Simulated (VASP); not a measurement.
# YBrO (P4/nmm) in VASP: single point with PBEsol

Aim: the single point of YBrO with PBEsol.

Program: VASP 6.6.1. These are calculated values, not measurements. Logs are shortened: lines on timing, memory, paths and dates and some standing lists are left out, and cuts for length are marked.

**1. The cell of the first run**

It takes space group P4/nmm (No. 129, tetragonal). The conventional cell has a = 3.804 Å, b = 3.804 Å, c = 8.429 Å, α = 90.00°, β = 90.00°, γ = 90.00°. Y (site symmetry 4mm) has 4 O at 2.21 Å within 2.9 Å. Br (site symmetry 4mm) has 5 Y at 3.15 to 3.88 Å and 4 O at 3.35 Å and 8 Br at 3.80 to 3.97 Å within 4.1 Å. Within 2.9 Å of O (site symmetry -4m2) lie 4 Y at 2.21 Å and 4 O at 2.69 Å.

**2. Single point, PBEsol**

INCAR

```
ALGO = Normal
EDIFF = 1E-6
ENCUT = 520
GGA = PS
ISIF = 2
ISMEAR = -1
LASPH = True
LCHARG = False
LREAL = False
LWAVE = False
NBANDS = 33
NELM = 100
PREC = Accurate
SIGMA = 0.01
```

KPOINTS

```
k-points
0
Gamma
  7 7 3
```

POSCAR

```
YBrO
1.0
    3.8042256142      0.0000000000      0.0000000000
    0.0000000000      3.8042256142      0.0000000000
    0.0000000000      0.0000000000      8.4291062911
Y Br O
2 2 2
Direct
    0.0000000000      0.5000000000      0.1333917188
    0.5000000000      0.0000000000      0.8666082812
    0.0000000000      0.5000000000      0.6730258856
    0.5000000000      0.0000000000      0.3269741144
    0.0000000000      0.0000000000      0.0000000000
    0.5000000000      0.5000000000      0.0000000000
```

Potentials or basis: VASP PAW PBE potentials, release 64 (Y_sv, Br, O).

On the command line:

```
cat potpaw_PBE.64/Y_sv/POTCAR potpaw_PBE.64/Br/POTCAR potpaw_PBE.64/O/POTCAR > POTCAR
mpirun -np 1 vasp_std > vasp.out
```

OUTCAR:

```text
EDIFF = 1E-6
   ENCUT = 520
   GGA = PS
   ISIF = 2
   ISMEAR = -1
   LASPH = True
   LREAL = False
   NELM = 100
   PREC = Accurate

 ion  position               nearest neighbor table
   1  0.000  0.500  0.133-   5 2.21   6 2.21   5 2.21   6 2.21   4 3.15   4 3.15   4 3.15   4 3.15
                             2 3.51   2 3.51   2 3.51   2 3.51
   2  0.500  0.000  0.867-   5 2.21   6 2.21   6 2.21   5 2.21   3 3.15   3 3.15   3 3.15   3 3.15
                             1 3.51   1 3.51   1 3.51   1 3.51
   3  0.000  0.500  0.673-   2 3.15   2 3.15   2 3.15   2 3.15
   4  0.500  0.000  0.327-   1 3.15   1 3.15   1 3.15   1 3.15
   5  0.000  0.000  0.000-   1 2.21   2 2.21   1 2.21   2 2.21
   6  0.500  0.500  0.000-   1 2.21   2 2.21   2 2.21   1 2.21

  LATTYP: Found a simple tetragonal cell.
 ALAT       =     3.8042256142
 C/A-ratio  =     2.2157219750

  Lattice vectors:

 A1 = (   3.8042256142,   0.0000000000,   0.0000000000)
 A2 = (   0.0000000000,   3.8042256142,   0.0000000000)
 A3 = (   0.0000000000,   0.0000000000,   8.4291062911)

Analysis of symmetry for initial positions (statically):
=====================================================================
 Subroutine PRICEL returns:
 Original cell was already a primitive cell.

 Routine SETGRP: Setting up the symmetry group for a
 simple tetragonal supercell.

 Subroutine GETGRP returns: Found 16 space group operations
 (whereof  8 operations were pure point group operations)
 out of a pool of 16 trial point group operations.

The static configuration has the point symmetry D_2d.
 The point group associated with its full space group is D_4h.

Analysis of symmetry for dynamics (positions and initial velocities):
=====================================================================
 Subroutine PRICEL returns:
 Original cell was already a primitive cell.

 Routine SETGRP: Setting up the symmetry group for a
 simple tetragonal supercell.

 Subroutine GETGRP returns: Found 16 space group operations
 (whereof  8 operations were pure point group operations)
 out of a pool of 16 trial point group operations.

The dynamic configuration has the point symmetry D_2d.
 The point group associated with its full space group is D_4h.

 Subroutine INISYM returns: Found 16 space group operations
 (whereof  8 operations are pure point group operations),
 and found     1 'primitive' translations

----------------------------------------------------------------------------------------

                                     Primitive cell

  volume of cell :     121.9871

  direct lattice vectors                    reciprocal lattice vectors
     3.804225614  0.000000000  0.000000000     0.262865587  0.000000000  0.000000000
     0.000000000  3.804225614  0.000000000     0.000000000  0.262865587  0.000000000
     0.000000000  0.000000000  8.429106291     0.000000000  0.000000000  0.118636539

  length of vectors
     3.804225614  3.804225614  8.429106291     0.262865587  0.262865587  0.118636539

  position of ions in fractional coordinates (direct lattice)
     0.000000000  0.500000000  0.133391719
     0.500000000  0.000000000  0.866608281
     0.000000000  0.500000000  0.673025886
     0.500000000  0.000000000  0.326974114
     0.000000000  0.000000000  0.000000000
     0.500000000  0.500000000  0.000000000

  ion indices of the primitive-cell ions
   primitive index   ion index
                 1           1
                 2           2
                 3           3
                 4           4
                 5           5
                 6           6

----------------------------------------------------------------------------------------

 KPOINTS: k-points

Automatic generation of k-mesh.
 Grid dimensions read from file:
 generate k-points for:    7    7    3

 Generating k-lattice:

  Cartesian coordinates                     Fractional coordinates (reciprocal lattice)
     0.037552227  0.000000000  0.000000000     0.142857143  0.000000000  0.000000000
     0.000000000  0.037552227  0.000000000     0.000000000  0.142857143  0.000000000
     0.000000000  0.000000000  0.039545513     0.000000000  0.000000000  0.333333333

  Length of vectors
     0.037552227  0.037552227  0.039545513

  Shift w.r.t. Gamma in fractional coordinates (k-lattice)
     0.000000000  0.000000000  0.000000000

 Subroutine IBZKPT returns following result:
 ===========================================

 Found     20 irreducible k-points:

 Following reciprocal coordinates:
            Coordinates               Weight
  0.000000  0.000000  0.000000      1.000000
  0.142857  0.000000  0.000000      4.000000
  0.285714  0.000000  0.000000      4.000000
  0.428571  0.000000  0.000000      4.000000
  0.142857  0.142857  0.000000      4.000000
  0.285714  0.142857  0.000000      8.000000
[... 12 lines left out ...]
  0.428571  0.285714  0.333333     16.000000
  0.428571  0.428571  0.333333      8.000000
   k-points           NKPTS =     20   k-points in BZ     NKDIM =     20   number of bands    NBANDS=     33
   number of dos      NEDOS =    301   number of ions     NIONS =      6
   total plane-waves  NPLWV =  50176
   dimension x,y,z NGX =    28 NGY =   28 NGZ =   64
   dimension x,y,z NGXF=    56 NGYF=   56 NGZF=  128
   ions per type =               2   2   2
   NGX,Y,Z   is equivalent  to a cutoff of  12.24, 12.24, 12.62 a.u.
   NGXF,Y,Z  is equivalent  to a cutoff of  24.47, 24.47, 25.25 a.u.
 SYSTEM =  unknown system
   PREC   = accura    normal or accurate (medium, high low for compatibility)
   ISTART =      0    job   : 0-new  1-cont  2-samecut
   ICHARG =      2    charge: 1-file 2-atom 10-const
   ISPIN  =      1    spin polarized calculation?
   LNONCOLLINEAR =      F non collinear calculations
   LSORBIT =      F    spin-orbit coupling
   LASPH  =      T    aspherical Exc in radial PAW
   ENCUT  =  520.0 eV  38.22 Ry    6.18 a.u.   7.07  7.07 15.67*2*pi/ulx,y,z
   NELM   =    100;   NELMIN=  2; NELMDL= -5     # of ELM steps
   EDIFF  = 0.1E-05   stopping-criterion for ELM
   LREAL  =      F    real-space projection
   EDIFFG = 0.1E-04   stopping-criterion for IOM
   NSW    =      0    number of steps for IOM
   IBRION =     -1    ionic relax: 0-MD 1-quasi-New 2-CG
   NFREE  =      0    steps in history (QN), initial steepest desc. (CG)
   ISIF   =      2    stress and relaxation
   ISYM   =      2    0-nonsym 1-usesym 2-fastsym
   POTIM  = 0.5000    time-step for ionic-motion
   TEBEG  =    0.0;   TEEND  =   0.0 temperature during run
   PSTRESS=    0.0 pullay stress
   NELECT =      48.0000    total number of electrons
   NUPDOWN=      -1.0000    fix difference up-down
   EMIN   =  10.00;   EMAX   =-10.00  energy-range for DOS
   EFERMI =   0.00;   METHOD = LEGACY
   ISMEAR =    -1;   SIGMA  =   0.01  broadening in eV -4-tet -1-fermi 0-gaus
   EFERMI_NEDOS =   21; number of points for ismear=-14 and -15
   IALGO  =     38    algorithm
   IMIX   =      4    mixing-type and parameters
     AMIX     =   0.40;   BMIX     =  1.00
     AMIX_MAG =   1.60;   BMIX_MAG =  1.00
  volume/ion in A,a.u.               =      20.33       137.20
  Fermi-wavevector in a.u.,A,eV,Ry     =   1.199639  2.266989 19.580601  1.439134
  Thomas-Fermi vector in A             =   2.335496
   LORBIT       =      0    0 simple, 1 ext, 2 COOP (PROOUT), +10 PAW based schemes
   GGA     = PS    functional components
   LHFCALC =     F    Hartree Fock is set to
   AEXX    =    0.0000 exact exchange contribution
   IVDW    =     0    specifies the selected vdW correction
   LEPSILON=     F    determine dielectric tensor
   LRPA    =     F    only Hartree local field effects (RPA)
 non-spin polarized calculation
  energy-cutoff  :      520.00
  volume of cell :      121.99
 maximum number of plane-waves:      3300
   NGX = 15   NGY = 15   NGZ = 31

 number of electron      47.9999990 magnetization

 Free energy of the ion-electron system (eV)
  ---------------------------------------------------
  ext. energy  EPLUGINS =         0.00000000
  ---------------------------------------------------
  free energy    TOTEN  =       -45.72664118 eV

  energy without entropy =      -45.72664118  energy(sigma->0) =      -45.72664118

 E-fermi :   1.6778     XC(G=0):  -9.7851

 val. band max:        1.3752128173   @ k =   0.0000   0.0000   0.0000
 cond. band min:       5.7622222216   @ k =   0.0000   0.0000   0.0000
 fundamental gap:      4.3870094044
 Fermi energy:         1.6778279233

 k-point     1 :       0.0000    0.0000    0.0000
  band No.  band energies     occupation
      1     -38.8520      2.00000
      2     -38.7637      2.00000
      3     -19.7588      2.00000
      4     -18.9502      2.00000
      5     -18.9502      2.00000
      6     -18.8132      2.00000
[... 25 lines left out ...]
     32       9.4379      0.00000
     33       9.5250      0.00000

 k-point     2 :       0.1429    0.0000    0.0000
  band No.  band energies     occupation
      1     -38.8445      2.00000
      2     -38.7649      2.00000
      3     -19.7666      2.00000
      4     -19.1117      2.00000
      5     -18.9337      2.00000
      6     -18.7906      2.00000
[... 25 lines left out ...]
     32       8.9003      0.00000
     33       9.3341      0.00000

 k-point     3 :       0.2857    0.0000    0.0000
  band No.  band energies     occupation
      1     -38.8251      2.00000
      2     -38.7699      2.00000
      3     -19.7921      2.00000
      4     -19.4189      2.00000
      5     -18.8898      2.00000
      6     -18.8292      2.00000
[... 25 lines left out ...]
     32       8.9903      0.00000
     33       9.0149      0.00000

 k-point     4 :       0.4286    0.0000    0.0000
  band No.  band energies     occupation
      1     -38.8016      2.00000
      2     -38.7819      2.00000
      3     -19.7919      2.00000
      4     -19.6764      2.00000
      5     -18.8384      2.00000
      6     -18.8321      2.00000
[... 529 lines left out ...]
     32       8.5757      0.00000
     33       9.1134      0.00000

 k-point    19 :       0.4286    0.2857    0.3333
  band No.  band energies     occupation
      1     -38.7876      2.00000
      2     -38.7753      2.00000
      3     -19.8590      2.00000
      4     -19.7757      2.00000
      5     -19.0055      2.00000
      6     -18.9467      2.00000
[... 25 lines left out ...]
     32       8.7069      0.00000
     33       9.2287      0.00000

 k-point    20 :       0.4286    0.4286    0.3333
  band No.  band energies     occupation
      1     -38.7779      2.00000
      2     -38.7735      2.00000
      3     -19.9083      2.00000
      4     -19.8788      2.00000
      5     -18.9967      2.00000
      6     -18.9662      2.00000
[... 25 lines left out ...]
     32       8.1948      0.00000
     33       9.4086      0.00000

------------------------ aborting loop because EDIFF is reached ----------------------------------------

  FORCE on cell =-STRESS in cart. coord.  units (eV):
  Direction    XX          YY          ZZ          XY          YZ          ZX
  --------------------------------------------------------------------------------------
  -------------------------------------------------------------------------------------
  Total        0.0264182      0.0264182      0.0179376      0.0000000      0.0000000      0.0000000
  in kB        0.3469760      0.3469760      0.2355925      0.0000000      0.0000000      0.0000000
  external PRESSURE =       0.3098482 kB  Pullay stress =       0.0000000 kB

 VOLUME and BASIS-vectors are now :
 -----------------------------------------------------------------------------
  energy-cutoff  :      520.00
  volume of cell :      121.99
      direct lattice vectors                 reciprocal lattice vectors
     3.804225614  0.000000000  0.000000000     0.262865587  0.000000000  0.000000000
     0.000000000  3.804225614  0.000000000     0.000000000  0.262865587  0.000000000
     0.000000000  0.000000000  8.429106291     0.000000000  0.000000000  0.118636539

 POSITION                                       TOTAL-FORCE (eV/Angst)
 -----------------------------------------------------------------------------------
      0.00000      1.90211      1.12437        -0.000000     -0.000000      0.022187
      1.90211      0.00000      7.30473         0.000000     -0.000000     -0.022187
      0.00000      1.90211      5.67301         0.000000     -0.000000     -0.004423
      1.90211      0.00000      2.75610         0.000000     -0.000000      0.004423
      0.00000      0.00000      0.00000         0.000000     -0.000000      0.000000
      1.90211      1.90211      0.00000        -0.000000      0.000000      0.000000
 -----------------------------------------------------------------------------------
    total drift:                                0.000000      0.000000      0.000000

  FREE ENERGIE OF THE ION-ELECTRON SYSTEM (eV)
  ---------------------------------------------------
  free  energy   TOTEN  =       -45.7266411824 eV

  energy  without entropy=      -45.7266411824  energy(sigma->0) =      -45.72664118
```

Run time: 60 s. Hardware: 1 thread of Intel Xeon Platinum 8488C (Sapphire Rapids), shared host; peak memory 0.27 GiB.

Results:

```
Free energy            : -45.7266 eV
Pressure               : 0.0 GPa
Largest force          : 0.022 eV/Å
Band gap on the k mesh : 4.39 eV
```

Forces in eV/Å, atoms in the order of the input:
```
Y    0.000  0.000  0.022
Y    0.000  0.000 -0.022
Br   0.000  0.000 -0.004
Br   0.000  0.000  0.004
O    0.000  0.000  0.000
O    0.000  0.000  0.000
```

Caveat: the PAW data sets were made with another functional, which shifts forces and pressure a little; an odd mesh through Γ misses points on the zone boundary, where band edges can lie.
